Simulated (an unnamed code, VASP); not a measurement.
## YSi in two plane-wave programs

One calculation is typed for both programs; each brings its own data sets and cutoff. How far apart do they land?

Method: plane waves, with VASP 6.6.1 beside it; relaxation of cell and atoms at r2SCAN with rVV10, in the unnamed code.

**1. Set-up**

Symmetry: Cmcm, No. 63, orthorhombic system. The conventional cell has a = 4.287 Å, b = 10.568 Å, c = 3.834 Å, α = 90.00°, β = 90.00°, γ = 90.00°. Nearest to Y lie 7 Si at 2.96 to 3.13 Å. Si has 2 Si at 2.49 Å and 7 Y at 2.96 to 3.13 Å nearest. Farther neighbours are not listed.

**2. The unnamed code: relaxation of cell and atoms, r2SCAN with rVV10**

The unnamed code runs on its default PAW (the set named soft_2) files.

The relaxed volume is the usual yardstick between codes: its relative difference is about their pressure difference at one cell divided by the bulk modulus.

File input.yaml:

```yaml
crystal:
  lattice:
    - [2.1432990152, -5.2837738283, 0.0]
    - [2.1432990152, 5.2837738283, 0.0]
    - [0.0, 0.0, 3.83365494]
  atoms:
    - { symbol: "Y", position: [0.14062782, 0.85937218, 0.25] }
    - { symbol: "Y", position: [0.85937218, 0.14062782, 0.75] }
    - { symbol: Si, position: [0.42447612, 0.57552388, 0.25] }
    - { symbol: Si, position: [0.57552388, 0.42447612, 0.75] }
hamiltonian:
  xc: r2scan
  pseudopotentials: { kind: paw }
  dispersion: rvv10
kpoints:
  mp_grid: { grid: [5, 5, 5] }
scf:
  occupations: { method: fermi_dirac, width: 0.05 }
relax:
  f_tol: 0.01
  max_steps: 60
  cell: { stress_tol: 0.05 }
output:
  forces: true
  stress: true
```

The run is started by

```
$ dft run input.yaml --threads 4 --pin off --max-ram 9216MiB --backend cpu --events-out ev --progress --plain --runs-dir out
```

Numbers of over 12 decimals in the logs are rounded to 6 here.

What it wrote:

```text
Engine: dft, aarch64-unknown-linux-gnu
Pseudopotentials: kind: paw
Pseudopotential: Y, paw, valence charge 11, recommended cutoff 500 eV (meta_gga), Y.paw
Pseudopotential: Si, paw, valence charge 4, recommended cutoff 500 eV (meta_gga), Si.paw
Functional definition: r2SCAN+rVV10
  parameter k0 = 0.174
  parameter k1 = 0.065
  parameter a1 = 4.9479
  exchange = r2scan_x(k0 = k0, k1 = k1, a1 = a1)
  correlation = r2scan_c + rvv10(11.95, 0.0093)
Crystal: 4 atoms, lattice volume = 86.830 Å³
Basis set: ecut = 500 eV, 2205 PW (Γ), exchange–correlation on 192×192×128 points (64 copies of the dense FFT grid, shifted against one another)
Bands: 19, of which v1, the nominal top of the filled ones, is band 15 counted from 1 (14 counted from 0)
Symmetry: 8 space group operations
Space group: Cmcm (ITA 63), of the structure as read, at distance tolerance 4.4e-5 Å
k-points: 27 of 125
Non-local potential: Y, projectors of the file, l = 0: 3, l = 1: 2, l = 2: 2, l = 3: 1
Non-local potential: Si, projectors of the file, l = 0: 2, l = 1: 2, l = 2: 2
PAW form: soft (Blöchl's): semilocal exchange-correlation on the pseudo side does not see the compensation charge
rVV10 density: all electrons in the spheres
PAW frozen core: Y, regenerated for the run's functional (the file was generated under x = pbe(κ = 0.804, μ = 0.219515), c = pbe(β = 0.066725))
PAW frozen core: Si, regenerated for the run's functional (the file was generated under x = pbe(κ = 0.804, μ = 0.219515), c = pbe(β = 0.066725))
PAW one-centre angular grid: Y, 590 points (default); XC on 160 Gauss nodes
PAW one-centre angular grid: Si, 302 points (default); XC on 160 Gauss nodes
Initial density: superposition of atomic densities (neutral atoms: chi_scale 0, normalization atom), corrected by the library's trained network
Initial wavefunctions: pseudopotential atomic-orbital guess
Functional: x = r2scan, c = r2scan + rvv10(b = 11.95, C = 0.0093); τ floored in thin density (d = 2e-4 eV/Å³)
SCF iter   1: F=—  HF=-8997.362476 eV  |F-HF|=—  |Δ(HF+E_count)|=         —  Δρ=5.13e-3  dr2=2.27e-2  dr2_τ=1.81e-2  ethr=1.77e-3  ⟨swp⟩=5.9  Hψ=2712  notcnv=0
preconditioner: auto → Kerker (q_TF=auto, 2.285 Å⁻¹)  [metal: Δε(μ)=0.072 eV  Ē_g=6.015 eV  σ=0.050 eV  W_gap=0.33  n_scr=20 (ndim 8)  ℏωp=14.9 eV  f_vac=0.000  D(μ)=2.78/eV (n_scr^D=26)]
SCF iter   2: F=—  HF=-8997.456209 eV  |F-HF|=—  |Δ(HF+E_count)|=   9.37e-2  Δρ=3.57e-3  dr2=1.36e-2  dr2_τ=1.06e-4  ethr=7.57e-5  ⟨swp⟩=2.0  Hψ=1188  notcnv=0
SCF iter   3: F=—  HF=-8997.455198 eV  |F-HF|=—  |Δ(HF+E_count)|=   1.01e-3  Δρ=7.08e-4  dr2=6.83e-4  dr2_τ=1.61e-4  ethr=4.53e-5  ⟨swp⟩=2.0  Hψ=965  notcnv=0
SCF iter   4: F=—  HF=-8997.455401 eV  |F-HF|=—  |Δ(HF+E_count)|=   2.03e-4  Δρ=2.59e-4  dr2=9.57e-5  dr2_τ=1.53e-6  ethr=2.28e-6  ⟨swp⟩=2.0  Hψ=678  notcnv=0
SCF iter   5: F=—  HF=-8997.455410 eV  |F-HF|=—  |Δ(HF+E_count)|=   9.17e-6  Δρ=3.95e-5  dr2=2.82e-6  dr2_τ=1.28e-7  ethr=3.19e-7  ⟨swp⟩=2.0  Hψ=675  notcnv=0
SCF iter   6: F=—  HF=-8997.455411 eV  |F-HF|=—  |Δ(HF+E_count)|=   7.56e-7  Δρ=2.09e-5  dr2=7.83e-7  dr2_τ=1.09e-8  ethr=9.39e-9  ⟨swp⟩=2.6  Hψ=808  notcnv=0
SCF iter   7: F=-8997.455411 eV  HF=-8997.455411 eV  |F-HF|=5.74e-9  |Δ(HF+E_count)|=   1.17e-7  Δρ=4.02e-6  dr2=2.10e-8  dr2_τ=7.52e-10  ethr=3.33e-10  ⟨swp⟩=3.0  Hψ=2055  notcnv=0
SCF 1 converged in 7 iterations: F = -8997.455411 eV  dr2 = 2.10e-8
  greatest PAW one-centre occupation: 0.996 electrons in one spin orbital (limit 2), on the Y atom at site 1 (counted from 0), in its partial waves of l = 0
relax step   1: F+E_penalty+E_count = -8997.45541102 eV  Δ(F+E_penalty+E_count) = +0.000e0 eV  max|allowed force component| = 4.021e-2 eV/Å  Δτ_max = 0.0000 Å  P = -0.491 GPa  Ω = 86.830 Å³  (7 SCF iters, dr2 threshold 1.00e-7 eV, accepted)
[...]
relax step   2: F+E_penalty+E_count = -8997.45398073 eV  Δ(F+E_penalty+E_count) = +1.430e-3 eV  max|allowed force component| = 7.039e-2 eV/Å  Δτ_max = 0.0099 Å  P = +0.653 GPa  Ω = 85.839 Å³  energy of the carried Pulay correction = +1.572e-4 eV  (5 SCF iters, dr2 threshold 4.00e-7 eV, rejected (line search))
[...]
relax step   3: F+E_penalty+E_count = -8997.45865022 eV  Δ(F+E_penalty+E_count) = -3.239e-3 eV  max|allowed force component| = 1.571e-2 eV/Å  Δτ_max = 0.0029 Å  P = +0.006 GPa  Ω = 86.380 Å³  energy of the carried Pulay correction = +7.107e-5 eV  (8 SCF iters, accepted)
[...]
relax step   4: F+E_penalty+E_count = -8997.45868080 eV  Δ(F+E_penalty+E_count) = -3.058e-5 eV  max|allowed force component| = 6.351e-3 eV/Å  Δτ_max = 0.0011 Å  P = +0.025 GPa  Ω = 86.368 Å³  energy of the carried Pulay correction = +7.305e-5 eV  (5 SCF iters, dr2 threshold 1.54e-8 eV, accepted)
[...]
relax step   5: F+E_penalty+E_count = -8997.45868462 eV  Δ(F+E_penalty+E_count) = -3.821e-6 eV  max|allowed force component| = 1.178e-3 eV/Å  Δτ_max = 0.0005 Å  P = -0.002 GPa  Ω = 86.393 Å³  energy of the carried Pulay correction = +6.909e-5 eV  (4 SCF iters, dr2 threshold 6.83e-9 eV, accepted)
[...]
relax step   6: F+E_penalty+E_count = -8997.45861884 eV  Δ(F+E_penalty+E_count) = +6.579e-5 eV  max|allowed force component| = 1.175e-3 eV/Å  Δτ_max = 0.0000 Å  P = -0.002 GPa  Ω = 86.393 Å³  stress off target by 8.80e-3 GPa  SCF on the basis re-selected at this cell (its energy is not comparable with the rows above)  (4 SCF iters)
basis re-selected at this cell: Δ(F+E_penalty+E_count) = +6.579e-5 eV, ΔP = +0.000 GPa vs the last step (what re-selecting the basis moved, of the pressure what is left beyond the Pulay correction that the steps carried, after the strain that the cell walked since its last selection, with what the two solves' SCF thresholds leave and, on support functions, any second-order correction that the steps lacked; it is no m [...]
SCF converged after 4 iterations
Free energy (F): -8997.458619 eV
Harris-Foulkes:  -8997.458619 eV  (|F-HF|=1.64e-11)
Internal energy: -8997.436941 eV  (E = F + TS)
E sigma→0 (E₀):  -8997.447780 eV
Entropy (-TS):   -0.021678 eV (-5.419 meV/atom)
Fermi energy:    10.497554 eV
--- Per-component energies (eV) ---
  E_band       = -190.889958
  E_kinetic    = 694.228650
  E_local      = -1180.182879  (includes V_loc(G=0)·N_el)
  E_nonlocal   = 148.336798
  E_hartree    = 384.835507
  E_xc         = -438.077733
  E_vxc        = -547.024045  (∫ρ·V_xc dr)
  E_paw        = -6722.147562  (= ΣΔE_a)
  E_vpaw       = -103.932079  (= ΣTr[D̂ρ^β])
  E_aug_tail   = 0.000011  (compensation charges beyond the density's cutoff)
  E_vtau       = 28.012597  (kinetic-family band-sum trace: ∫τ·v_τ [+ j·A + Jᵃ·Aᵃ] dr)
  E_ewald      = -1883.968959
  E_core_change = -0.460773  (= ΣΔE_core)
  E_smearing   = -0.021678  (= −TS)
  E_closure    = 0.000000  (closes the sum)
  Σ components = -8997.458619   (vs F -8997.458619, Δ=0.00e0)
--- Forces (eV/Å), atoms counted from 1 ---
  atom   1  Y     -0.00000000    -0.00117061    -0.00000000
  atom   2  Y      0.00000000     0.00117061     0.00000000
  atom   3  Si    -0.00000000     0.00117505     0.00000000
  atom   4  Si     0.00000000    -0.00117505    -0.00000000
  max |Σ_I F_I| component: 2.17e-19 eV/Å
--- Stress (GPa, compression-positive) ---
        0.004726       0.000000      -0.000000
        0.000000      -0.008796       0.000000
       -0.000000       0.000000      -0.001000
  P = ⅓ Tr σ = -0.0017 GPa (-0.017 kbar)
--- Relaxed structure (5 steps of the walk, 4 accepted, 1 SCFs on fresh bases) ---
  F+E_penalty+E_count = -8997.45861884 eV   max|allowed force component| = 1.175e-3 eV/Å   (the final SCF, on the basis selected at the relaxed cell)
  cell:  # Å, volume = 86.3930 Å³
    - [2.132275, -5.260262, 0.0]
    - [2.132275, 5.260262, 0.0]
    - [0.0, 0.0, 3.851217]
  atoms:
    - { symbol: Y, position: [0.140230, 0.859770, 0.25] }
    - { symbol: Y, position: [0.859770, 0.140230, 0.75] }
    - { symbol: Si, position: [0.424208, 0.575792, 0.25] }
    - { symbol: Si, position: [0.575792, 0.424208, 0.75] }
```

It took 20 s on 4 threads of Arm Neoverse V2, shared host; peak memory 0.77 GiB; 76 s of CPU time.

[end of part 1 of 2]

[Lines on the potential files, build, host, timing and source positions are cut from VASP's logs without a mark.]

[Logs are printed without paths, hosts, clocks, repeated set-up lines and the standing remarks that a program may print on its own settings, such as how far it seeks lower states.]

[Hosts, paths, dates, database ids (printed as entryN), source tags and the programs' standing remarks are cut or masked in the printed files.]
